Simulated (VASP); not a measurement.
# SrCo2P2: cell size against the level of theory, part 4 of 9

How close do the usual functionals, with and without dispersion, come to the cell of SrCo2P2? The start is a cell from a database of measured crystal structures.

VASP 6.6.1, plane waves and PAW; the level of theory is named at each step.

Still holding for the runs below: The k-mesh is coarse for a metal. A U on the itinerant d states of such a compound is hard to justify; it moves the bands at the Fermi level and favours large moments.

So far. Step 3 (Magnetic order: antiferromagnetic within the cell): The energy lies +3.2 meV an atom from the first pattern. The run ends antiferromagnetic with a largest moment of 1.07 μB, and the mesh shows no gap. Step 4 (Magnetic order: antiferromagnetic, q = (0, 0, 1/2)): The energy lies +1.0 meV an atom from the first pattern. The run ends antiferromagnetic with a largest moment of 0.55 μB, and the mesh shows no gap.

### Step 5. Magnetic order: antiferromagnetic, q = (1/2, 1/2, 1/2)

Level of this step: LDA, DFT+U (Co d 4 eV), spin-polarised from an antiferromagnetic start; plane waves and PAW (Sr_sv, Co, P) (VASP).

Next, a pattern with opposite moments, which needs a doubled cell; q is given in the reciprocal vectors of the primitive cell.

INCAR

```
SYSTEM = SrCo2P2
PREC = Accurate
ENCUT = 400
EDIFF = 1E-06
NELM = 100
ISMEAR = -1
SIGMA = 0.05
LREAL = .FALSE.
ALGO = Normal
GGA = CA
NBANDS = 53
ISPIN = 2
MAGMOM = 0 0 2 -2 2 -2 0 0 0 0
LDAU = .TRUE.
LDAUTYPE = 2
LDAUL = -1 2 -1
LDAUU = 0 4 0
LDAUJ = 0 0 0
LDAUPRINT = 1
LASPH = .TRUE.
LMAXMIX = 4
LORBIT = 11
LWAVE = .FALSE.
LCHARG = .FALSE.
KPAR = 8
ISIF = 2
```

POSCAR

```
SrCo2P2
1.0
    3.7940000000      3.7940000000      0.0000000000
   -3.7940000000      3.7940000000      0.0000000000
    1.8970000000      1.8970000000      5.8050000000
Sr Co P
2 4 4
Direct
    0.0000000000      0.0000000000      0.0000000000
    0.5000000000      0.5000000000      0.0000000000
    0.5000000000      0.7500000000      0.5000000000
    0.0000000000      0.2500000000      0.5000000000
    0.0000000000      0.7500000000      0.5000000000
    0.5000000000      0.2500000000      0.5000000000
    0.6475000000      0.0000000000      0.7050000000
    0.1475000000      0.5000000000      0.7050000000
    0.8525000000      0.5000000000      0.2950000000
    0.3525000000      0.0000000000      0.2950000000
```

KPOINTS

```
Automatic mesh
0
Gamma
5 4 5
0 0 0
```

The projector-augmented-wave data sets are Sr_sv, Co and P (PBE family, release 64).

The run is started by

```console
$ mpirun -np 8 vasp_std
```

Output:

```text
[... set-up lines as in an earlier step ...]
 entering main loop
       N       E                     dE             d eps       ncg     rms          rms(c)
DAV:   1     0.592222665029E+03    0.59222E+03   -0.27493E+04  5724   0.123E+03
DAV:   2     0.642568970216E+01   -0.58580E+03   -0.55776E+03  5769   0.334E+02
DAV:   3    -0.566334698099E+02   -0.63059E+02   -0.60078E+02  6643   0.125E+02
DAV:   4    -0.610612656692E+02   -0.44278E+01   -0.43786E+01  9048   0.279E+01
DAV:   5    -0.612968090409E+02   -0.23554E+00   -0.23509E+00  9192   0.587E+00    0.408E+01
DAV:   6    -0.740724627438E+02   -0.12776E+02   -0.13515E+02  7670   0.126E+02    0.452E+01
DAV:   7    -0.549462920839E+02    0.19126E+02   -0.65711E+01  7192   0.976E+01    0.139E+01
DAV:   8    -0.561661216586E+02   -0.12198E+01   -0.11088E+01  8480   0.159E+01    0.121E+01
DAV:   9    -0.558590487564E+02    0.30707E+00   -0.12160E+00  9291   0.909E+00    0.545E+00
DAV:  10    -0.558602905840E+02   -0.12418E-02   -0.27931E-01  8656   0.404E+00    0.264E+00
DAV:  11    -0.558888375440E+02   -0.28547E-01   -0.77943E-02  8480   0.268E+00    0.607E-01
DAV:  12    -0.558929712751E+02   -0.41337E-02   -0.19570E-02  7456   0.118E+00    0.393E-01
DAV:  13    -0.558954506424E+02   -0.24794E-02   -0.42895E-03  7976   0.456E-01    0.290E-01
DAV:  14    -0.558982209595E+02   -0.27703E-02   -0.37644E-03  9616   0.548E-01    0.175E-01
DAV:  15    -0.558998006500E+02   -0.15797E-02   -0.39377E-03  9152   0.566E-01    0.970E-02
DAV:  16    -0.559000520229E+02   -0.25137E-03   -0.98930E-04  8008   0.182E-01    0.566E-02
DAV:  17    -0.559001692154E+02   -0.11719E-03   -0.35608E-04  9648   0.171E-01    0.231E-02
DAV:  18    -0.559001909930E+02   -0.21778E-04   -0.11454E-04  7176   0.582E-02    0.116E-02
DAV:  19    -0.559001960817E+02   -0.50887E-05   -0.12591E-05  6656   0.195E-02    0.822E-03
DAV:  20    -0.559001982730E+02   -0.21913E-05   -0.41554E-06  5392   0.124E-02    0.454E-03
DAV:  21    -0.559001990526E+02   -0.77961E-06   -0.28714E-06  4640   0.118E-02
   1 F= -.55900199E+02 E0= -.55878868E+02  d E =-.426626E-01  mag=    -0.0000
```

Wall time 1.8 min (8 MPI ranks of Intel Xeon Platinum 8259CL at 2.50GHz (Skylake/Cascade Lake), shared host); peak memory 3 GiB; 11 min of CPU time.

OUTCAR, selected parts (step 5):

```text
   k-points           NKPTS =     27   k-points in BZ     NKDIM =     27   number of bands    NBANDS=     53

   ENCUT  =  400.0 eV  29.40 Ry    5.42 a.u.   8.75  8.75 10.43*2*pi/ulx,y,z

   NELECT =      76.0000    total number of electrons

atom =   3  type =  2  l = 2

 onsite density matrix

spin component  1

  0.8727 -0.0000 -0.0144  0.0000  0.0000
 -0.0000  0.8615 -0.0000 -0.0019 -0.0000
 -0.0144 -0.0000  0.8674  0.0000 -0.0000
  0.0000 -0.0019  0.0000  0.8615  0.0000
  0.0000 -0.0000 -0.0000  0.0000  0.8640

spin component  2

  0.3589  0.0000 -0.0867 -0.0000 -0.0000
  0.0000  0.7569  0.0000 -0.0181  0.0000
 -0.0867  0.0000  0.6489 -0.0000 -0.0000
 -0.0000 -0.0181 -0.0000  0.7569  0.0000
 -0.0000  0.0000 -0.0000  0.0000  0.7779

 occupancies and eigenvectors

  o =  0.3350  v =  0.0000  0.0000  0.0000  0.0000  0.0000 -0.9639  0.0000 -0.2663 -0.0000 -0.0000      0.0000  0.0000  0.0000  0.0000  0.0000  0.0000  0.0000  0.0000  0.0000  0.0000
  o =  0.6729  v =  0.0000  0.0000  0.0000  0.0000  0.0000 -0.2663  0.0000  0.9639  0.0000  0.0000      0.0000  0.0000  0.0000  0.0000  0.0000  0.0000  0.0000  0.0000  0.0000  0.0000
  o =  0.7388  v =  0.0000  0.0000  0.0000  0.0000  0.0000  0.0000  0.7071  0.0000  0.7071 -0.0000      0.0000  0.0000  0.0000  0.0000  0.0000  0.0000  0.0000  0.0000  0.0000  0.0000
  o =  0.7750  v =  0.0000  0.0000  0.0000  0.0000  0.0000  0.0000  0.7071 -0.0000 -0.7071  0.0000      0.0000  0.0000  0.0000  0.0000  0.0000  0.0000  0.0000  0.0000  0.0000  0.0000
  o =  0.7779  v =  0.0000  0.0000  0.0000  0.0000  0.0000  0.0000 -0.0000 -0.0000  0.0000  1.0000      0.0000  0.0000  0.0000  0.0000  0.0000  0.0000  0.0000  0.0000  0.0000  0.0000
  o =  0.8554  v =  0.6398  0.0000  0.7685 -0.0000 -0.0000  0.0000  0.0000  0.0000  0.0000  0.0000      0.0000  0.0000  0.0000  0.0000  0.0000  0.0000  0.0000  0.0000  0.0000  0.0000
  o =  0.8595  v =  0.0000  0.7071 -0.0000  0.7071 -0.0000  0.0000  0.0000  0.0000  0.0000  0.0000      0.0000  0.0000  0.0000  0.0000  0.0000  0.0000  0.0000  0.0000  0.0000  0.0000
  o =  0.8634  v =  0.0000  0.7071 -0.0000 -0.7071 -0.0000  0.0000  0.0000  0.0000  0.0000  0.0000      0.0000  0.0000  0.0000  0.0000  0.0000  0.0000  0.0000  0.0000  0.0000  0.0000
  o =  0.8640  v =  0.0000  0.0000  0.0000 -0.0000  1.0000  0.0000  0.0000  0.0000  0.0000  0.0000      0.0000  0.0000  0.0000  0.0000  0.0000  0.0000  0.0000  0.0000  0.0000  0.0000
  o =  0.8847  v = -0.7685  0.0000  0.6398 -0.0000 -0.0000  0.0000  0.0000  0.0000  0.0000  0.0000      0.0000  0.0000  0.0000  0.0000  0.0000  0.0000  0.0000  0.0000  0.0000  0.0000

atom =   4  type =  2  l = 2

 onsite density matrix

spin component  1

  0.3589  0.0000 -0.0867 -0.0000 -0.0000
  0.0000  0.7569 -0.0000 -0.0181  0.0000
 -0.0867 -0.0000  0.6489 -0.0000 -0.0000
 -0.0000 -0.0181 -0.0000  0.7569  0.0000
 -0.0000  0.0000 -0.0000  0.0000  0.7779

spin component  2

  0.8727 -0.0000 -0.0144  0.0000  0.0000
 -0.0000  0.8615 -0.0000 -0.0019 -0.0000
 -0.0144 -0.0000  0.8674  0.0000  0.0000
  0.0000 -0.0019  0.0000  0.8615 -0.0000
  0.0000 -0.0000  0.0000 -0.0000  0.8640

 occupancies and eigenvectors

  o =  0.3350  v =  0.9639 -0.0000  0.2663 -0.0000  0.0000  0.0000  0.0000  0.0000  0.0000  0.0000      0.0000  0.0000  0.0000  0.0000  0.0000  0.0000  0.0000  0.0000  0.0000  0.0000
  o =  0.6729  v = -0.2663 -0.0000  0.9639 -0.0000  0.0000  0.0000  0.0000  0.0000  0.0000  0.0000      0.0000  0.0000  0.0000  0.0000  0.0000  0.0000  0.0000  0.0000  0.0000  0.0000
  o =  0.7388  v =  0.0000 -0.7071 -0.0000 -0.7071 -0.0000  0.0000  0.0000  0.0000  0.0000  0.0000      0.0000  0.0000  0.0000  0.0000  0.0000  0.0000  0.0000  0.0000  0.0000  0.0000
  o =  0.7750  v =  0.0000 -0.7071 -0.0000  0.7071 -0.0000  0.0000  0.0000  0.0000  0.0000  0.0000      0.0000  0.0000  0.0000  0.0000  0.0000  0.0000  0.0000  0.0000  0.0000  0.0000
[...]
o =  0.7388  v =  0.0000  0.7071 -0.0000  0.7071  0.0000  0.0000  0.0000  0.0000  0.0000  0.0000      0.0000  0.0000  0.0000  0.0000  0.0000  0.0000  0.0000  0.0000  0.0000  0.0000
  o =  0.7750  v =  0.0000  0.7071  0.0000 -0.7071 -0.0000  0.0000  0.0000  0.0000  0.0000  0.0000      0.0000  0.0000  0.0000  0.0000  0.0000  0.0000  0.0000  0.0000  0.0000  0.0000
  o =  0.7779  v =  0.0000 -0.0000 -0.0000  0.0000 -1.0000  0.0000  0.0000  0.0000  0.0000  0.0000      0.0000  0.0000  0.0000  0.0000  0.0000  0.0000  0.0000  0.0000  0.0000  0.0000
  o =  0.8554  v =  0.0000  0.0000  0.0000  0.0000  0.0000  0.6398  0.0000  0.7685 -0.0000  0.0000      0.0000  0.0000  0.0000  0.0000  0.0000  0.0000  0.0000  0.0000  0.0000  0.0000
  o =  0.8595  v =  0.0000  0.0000  0.0000  0.0000  0.0000  0.0000 -0.7071  0.0000 -0.7071  0.0000      0.0000  0.0000  0.0000  0.0000  0.0000  0.0000  0.0000  0.0000  0.0000  0.0000
  o =  0.8634  v =  0.0000  0.0000  0.0000  0.0000  0.0000 -0.0000  0.7071 -0.0000 -0.7071 -0.0000      0.0000  0.0000  0.0000  0.0000  0.0000  0.0000  0.0000  0.0000  0.0000  0.0000
  o =  0.8640  v =  0.0000  0.0000  0.0000  0.0000  0.0000 -0.0000  0.0000 -0.0000 -0.0000  1.0000      0.0000  0.0000  0.0000  0.0000  0.0000  0.0000  0.0000  0.0000  0.0000  0.0000
  o =  0.8847  v =  0.0000  0.0000  0.0000  0.0000  0.0000 -0.7685 -0.0000  0.6398  0.0000 -0.0000      0.0000  0.0000  0.0000  0.0000  0.0000  0.0000  0.0000  0.0000  0.0000  0.0000

 E-fermi :   6.6842

 spin component 1
 k-point     1 :       0.0000    0.0000    0.0000
  band No.  band energies     occupation
    ...
     35       5.3459      1.00000
     36       5.6076      1.00000
     37       5.8457      1.00000
     38       6.0324      1.00000
     39       6.1447      0.99998
     40       7.4259      0.00000
     41       7.5339      0.00000
     42       7.9727      0.00000
     43       8.7364      0.00000
     44       8.7782      0.00000
    ...

 k-point     2 :       0.2000    0.0000    0.0000
  band No.  band energies     occupation
    ...
     35       5.4055      1.00000
     36       5.5449      1.00000
     37       5.7798      1.00000
     38       6.0928      0.99999
     39       6.5817      0.88596
     40       7.3030      0.00000
     41       7.4162      0.00000
     42       7.9573      0.00000
     43       8.0622      0.00000
     44       9.1344      0.00000
    ...

  Total       -9.7213895     -9.7213895    -11.8124200      1.8097576      0.0000000      0.0000000
  in kB      -93.1991715    -93.1991715   -113.2459267     17.3501854      0.0000000      0.0000000
  external PRESSURE =     -99.8814232 kB  Pullay stress =       0.0000000 kB

 POSITION                                       TOTAL-FORCE (eV/Angst)
 -----------------------------------------------------------------------------------
      0.00000      0.00000      0.00000        -0.000000      0.000000      0.000000
      0.00000      3.79400      0.00000        -0.000000      0.000000      0.000000
      0.00000      5.69100      2.90250         0.000000     -0.000000      0.000000
      0.00000      1.89700      2.90250        -0.000000      0.000000      0.000000
     -1.89700      3.79400      2.90250         0.000000     -0.000000      0.000000
      1.89700      3.79400      2.90250         0.000000      0.000000      0.000000
      3.79400      3.79400      4.09252         0.000000      0.000000     -1.304551
      0.00000      3.79400      4.09252         0.000000      0.000000     -1.304551
      1.89700      5.69100      1.71248        -0.000000     -0.000000      1.304551
      1.89700      1.89700      1.71248        -0.000000     -0.000000      1.304551
 -----------------------------------------------------------------------------------
    total drift:                               -0.000000      0.000000      0.000000

  FREE ENERGIE OF THE ION-ELECTRON SYSTEM (eV)
  ---------------------------------------------------
  free  energy   TOTEN  =       -55.9001990526 eV

  energy  without entropy=      -55.8575364711  energy(sigma->0) =      -55.87886776

 magnetization (x)
# of ion       s       p       d       tot
------------------------------------------
    1        0.000   0.000   0.000   0.000
    2        0.000   0.000   0.000   0.000
    3        0.005   0.005   1.028   1.039
    4       -0.005  -0.005  -1.028  -1.039
    5        0.005   0.005   1.028   1.039
    6       -0.005  -0.005  -1.028  -1.039
    7        0.000   0.000   0.000   0.000
    8        0.000   0.000   0.000   0.000
    9        0.000   0.000   0.000   0.000
   10        0.000   0.000   0.000   0.000
--------------------------------------------------
tot          0.000   0.000   0.000   0.000

[... 15 further parts left out ...]
```

At this level the cell is under a tension of 10.0 GPa, so at these settings it is away from equilibrium.

This step gave:

- SCF cycles: 21
- irreducible k-points: 27
- symmetry operations: 8
- free energy (TOTEN): -55.9002 eV
- energy at zero smearing: -55.8789 eV
- Fermi energy: 6.684 eV
- pressure: -9.988 GPa

Spin moment in the PAW sphere by atom:

```tsv
atom	spin moment in the PAW sphere (μB)
Sr1	0.00
Sr2	0.00
Co3	1.04
Co4	-1.04
Co5	1.04
Co6	-1.04
P7	0.00
P8	0.00
P9	0.00
P10	0.00
```

Force by atom:

```tsv
atom	x (eV/Å)	y (eV/Å)	z (eV/Å)	size
Sr1	0.00	0.00	0.00	0.00
Sr2	0.00	0.00	0.00	0.00
Co3	0.00	0.00	0.00	0.00
Co4	0.00	0.00	0.00	0.00
Co5	0.00	0.00	0.00	0.00
Co6	0.00	0.00	0.00	0.00
P7	0.00	0.00	-1.30	1.30
P8	0.00	0.00	-1.30	1.30
P9	0.00	0.00	1.30	1.30
P10	0.00	0.00	1.30	1.30
```

The energy lies -7.0 meV an atom from the first pattern. The run ends antiferromagnetic with a largest moment of 1.04 μB, and the mesh shows no gap.

(Continued in part 5 of 9.)

[Lines on the potential files, build, host, timing and source positions are cut from VASP's logs without a mark.]

[Logs are printed without paths, hosts, clocks, repeated set-up lines and the standing remarks that a program may print on its own settings, such as how far it seeks lower states.]

[Hosts, paths, dates, database ids (printed as entryN), source tags and the programs' standing remarks are cut or masked in the printed files.]

[A measured line is paired with the nearest computed mode of its activity, which favours agreement.]

[In band tables of VASP the shares of atoms and orbitals are scaled to a sum of 1 inside the atoms' spheres.]
